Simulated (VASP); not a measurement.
# LaAl2Ge2 (P-3m1) in VASP: a series of runs

One crystal, LaAl2Ge2, is run at these levels: revPBE+D4, PBE+D4; tasks: electron localisation function, single point.

Everything below comes from runs of VASP 6.6.1. Logs are shortened: lines on timing, memory, paths and dates and some standing lists are left out, and cuts for length are marked.

### 1 Starting point

The structure is trigonal, space group P-3m1 (No. 164). Conventional cell: a = 4.297 Å, b = 4.297 Å, c = 7.013 Å, α = 90.00°, β = 90.00°, γ = 120.00°. Around La (site symmetry -3m) lie 6 Ge at 3.13 Å and 6 Al at 3.55 Å. Ge (site symmetry 3m) is surrounded by 4 Al at 2.56 to 2.57 Å. Al (site symmetry 3m) has 4 Ge at 2.56 to 2.57 Å as nearest neighbours.

### 2 Electron localisation function, revPBE+D4

File INCAR:

```
PREC = Accurate
ENCUT = 500
EDIFF = 1E-6
ISMEAR = 1
SIGMA = 0.1
LREAL = False
LASPH = True
NELM = 80
ALGO = Normal
ISIF = 2
LWAVE = False
LCHARG = True
GGA = RE
IVDW = 13
LELF = True
```

File KPOINTS:

```
Automatic mesh
0
Gamma
  7 7 4
```

File POSCAR:

```
LaAl2Ge2
1.0
    4.2970000000      0.0000000000      0.0000000000
   -2.1485000000      3.7213111601      0.0000000000
    0.0000000000      0.0000000000      7.0130000000
La Ge Al
1 2 2
Direct
    0.0000000000      0.0000000000      0.0000000000
    0.6666666667      0.3333333333      0.7280800000
    0.3333333333      0.6666666667      0.2719200000
    0.6666666667      0.3333333333      0.3613000000
    0.3333333333      0.6666666667      0.6387000000
```

Potentials or basis: VASP PAW PBE potentials, release 64 (La, Ge, Al).

Started as:

```bash
cat potpaw_PBE.64/La/POTCAR potpaw_PBE.64/Ge/POTCAR potpaw_PBE.64/Al/POTCAR > POTCAR
mpirun -np 1 vasp_std > vasp.out
```

OUTCAR:

```text
PREC = Accurate
   ENCUT = 500
   EDIFF = 1E-6
   ISMEAR = 1
   LREAL = False
   LASPH = True
   NELM = 80
   ISIF = 2
   GGA = RE
   IVDW = 13

 ion  position               nearest neighbor table
   1  0.000  0.000  0.000-   2 3.13   3 3.13   2 3.13   3 3.13   2 3.13   3 3.13
   2  0.667  0.333  0.728-   5 2.56   5 2.56   5 2.56   4 2.57   1 3.13   1 3.13   1 3.13
   3  0.333  0.667  0.272-   4 2.56   4 2.56   4 2.56   5 2.57   1 3.13   1 3.13   1 3.13
   4  0.667  0.333  0.361-   3 2.56   3 2.56   3 2.56   2 2.57   5 3.15   5 3.15   5 3.15
   5  0.333  0.667  0.639-   2 2.56   2 2.56   2 2.56   3 2.57   4 3.15   4 3.15   4 3.15

  LATTYP: Found a hexagonal cell.
 ALAT       =     4.2970000000
 C/A-ratio  =     1.6320688853

  Lattice vectors:

 A1 = (   4.2970000000,   0.0000000000,   0.0000000000)
 A2 = (  -2.1485000000,   3.7213111601,   0.0000000000)
 A3 = (   0.0000000000,   0.0000000000,   7.0130000000)

Analysis of symmetry for initial positions (statically):
=====================================================================
 Subroutine PRICEL returns:
 Original cell was already a primitive cell.

 Routine SETGRP: Setting up the symmetry group for a
 hexagonal supercell.

 Subroutine GETGRP returns: Found 12 space group operations
 (whereof 12 operations were pure point group operations)
 out of a pool of 24 trial point group operations.

The static configuration has the point symmetry D_3d.

Analysis of symmetry for dynamics (positions and initial velocities):
=====================================================================
 Subroutine PRICEL returns:
 Original cell was already a primitive cell.

 Routine SETGRP: Setting up the symmetry group for a
 hexagonal supercell.

 Subroutine GETGRP returns: Found 12 space group operations
 (whereof 12 operations were pure point group operations)
 out of a pool of 24 trial point group operations.

The dynamic configuration has the point symmetry D_3d.

 Subroutine INISYM returns: Found 12 space group operations
 (whereof 12 operations are pure point group operations),
 and found     1 'primitive' translations

----------------------------------------------------------------------------------------

                                     Primitive cell

  volume of cell :     112.1412

  direct lattice vectors                    reciprocal lattice vectors
     4.297000000  0.000000000  0.000000000     0.232720503  0.134361245  0.000000000
[... 97 lines left out ...]
   NFREE  =      0    steps in history (QN), initial steepest desc. (CG)
   ISIF   =      2    stress and relaxation
   ISYM   =      2    0-nonsym 1-usesym 2-fastsym
   POTIM  = 0.5000    time-step for ionic-motion
   TEBEG  =    0.0;   TEEND  =   0.0 temperature during run
   PSTRESS=    0.0 pullay stress
   NELECT =      25.0000    total number of electrons
   NUPDOWN=      -1.0000    fix difference up-down
   EMIN   =  10.00;   EMAX   =-10.00  energy-range for DOS
   EFERMI =   0.00;   METHOD = LEGACY
   ISMEAR =     1;   SIGMA  =   0.10  broadening in eV -4-tet -1-fermi 0-gaus
   EFERMI_NEDOS =   21; number of points for ismear=-14 and -15
   IALGO  =     38    algorithm
   IMIX   =      4    mixing-type and parameters
     AMIX     =   0.40;   BMIX     =  1.00
     AMIX_MAG =   1.60;   BMIX_MAG =  1.00
  volume/ion in A,a.u.               =      22.43       151.35
  Fermi-wavevector in a.u.,A,eV,Ry     =   0.992658  1.875852 13.406779  0.985370
  Thomas-Fermi vector in A             =   2.124486
   LORBIT       =      0    0 simple, 1 ext, 2 COOP (PROOUT), +10 PAW based schemes
   GGA     = RE    functional components
   LHFCALC =     F    Hartree Fock is set to
   AEXX    =    0.0000 exact exchange contribution
   IVDW    =    13    specifies the selected vdW correction
   LEPSILON=     F    determine dielectric tensor
   LRPA    =     F    only Hartree local field effects (RPA)
 non-spin polarized calculation
 Methfessel and Paxton  Order N= 1 SIGMA  =   0.10
  energy-cutoff  :      500.00
  volume of cell :      112.14
 maximum number of plane-waves:      2870
 NGX is ok and might be reduce to    32
   NGX = 15   NGY = 15   NGZ = 25

 number of electron      25.0000002 magnetization

 Free energy of the ion-electron system (eV)
  ---------------------------------------------------
  ext. energy  EPLUGINS =         0.00000000
  ---------------------------------------------------
  free energy    TOTEN  =       -22.41641456 eV

  energy without entropy =      -22.41308009  energy(sigma->0) =      -22.41530307

 E-fermi :   6.7559     XC(G=0):  -9.6765

 val. band max:        6.7497523233   @ k =   0.2857   0.1429   0.5000
 cond. band min:       6.7957633170   @ k =   0.4286   0.1429   0.2500
 fundamental gap:      0.0460109937
 Fermi energy:         6.7558943784

 k-point     1 :       0.0000    0.0000    0.0000
  band No.  band energies     occupation
      1     -26.2257      2.00000
      2     -10.1753      2.00000
      3      -9.8215      2.00000
      4      -9.8215      2.00000
      5      -4.4200      2.00000
      6      -2.1006      2.00000
[... 433 lines left out ...]
      3     -10.0461      2.00000
      4      -9.9073      2.00000
      5      -3.0582      2.00000
      6      -1.8514      2.00000
[... 8 lines left out ...]
     15       7.9814     -0.00000
     16       8.4350     -0.00000

 [... further k-points ...]

------------------------ aborting loop because EDIFF is reached ----------------------------------------

  DFT-D4 for vdW energy calculation

  Edisp (eV):   -2.48194

  FORCE on cell =-STRESS in cart. coord.  units (eV):
  Direction    XX          YY          ZZ          XY          YZ          ZX
  --------------------------------------------------------------------------------------
  -------------------------------------------------------------------------------------
  Total      -0.79697    -0.79697    -0.57299     0.00000    -0.00000     0.00000
  in kB     -11.38641   -11.38641    -8.18634     0.00000    -0.00000     0.00000
  external pressure =      -10.32 kB  Pullay stress =        0.00 kB

 VOLUME and BASIS-vectors are now :
 -----------------------------------------------------------------------------
  energy-cutoff  :      500.00
  volume of cell :      112.14
      direct lattice vectors                 reciprocal lattice vectors
     4.297000000  0.000000000  0.000000000     0.232720503  0.134361245  0.000000000
    -2.148500000  3.721311160  0.000000000     0.000000000  0.268722490  0.000000000
     0.000000000  0.000000000  7.013000000     0.000000000  0.000000000  0.142592329

 POSITION                                       TOTAL-FORCE (eV/Angst)
 -----------------------------------------------------------------------------------
      0.00000      0.00000      0.00000        -0.000000      0.000000      0.000000
      2.14850      1.24044      5.10603         0.000000      0.000000      0.192078
     -0.00000      2.48087      1.90697        -0.000000      0.000000     -0.192078
      2.14850      1.24044      2.53380        -0.000000     -0.000000     -0.014079
     -0.00000      2.48087      4.47920         0.000000      0.000000      0.014079
 -----------------------------------------------------------------------------------
    total drift:                                0.000000      0.000000     -0.000000

  FREE ENERGIE OF THE ION-ELECTRON SYSTEM (eV)
  ---------------------------------------------------
  free  energy   TOTEN  =       -24.8983589685 eV

  energy  without entropy=      -24.8950244963  energy(sigma->0) =      -24.89724748
```

Wall time 33 s (1 thread of AMD EPYC 9R45 (Zen 5), shared host); peak memory 0.24 GiB.

Results:

- Free energy: -24.8984 eV
- Pressure: -1.0 GPa
- Largest force: 0.192 eV/Å
- Band gap on the k mesh: none (metal or under the smearing width)
- Dispersion energy per atom: -0.496 eV

Forces in eV/Å, atoms in the order of the input:
```
La   0.000  0.000  0.000
Ge   0.000  0.000  0.192
Ge   0.000  0.000 -0.192
Al   0.000  0.000 -0.014
Al   0.000  0.000  0.014
```

Levels at points of the mesh, in eV from the Fermi level:
```
           k point  band 11  band 12  band 13  band 14  band 15  band 16
(0.00, 0.00, 0.00)    -0.58    -0.58    -0.07     0.42     0.94     0.94
(0.00, 0.00, 0.50)    -1.60    -1.60    -0.67     0.38     0.62     0.62
```

Caveat: the PAW data sets were made with another functional, which shifts forces and pressure a little; pairwise dispersion overbinds metals, which lowers pressure and volume.

(Continued in part 2 of 2.)
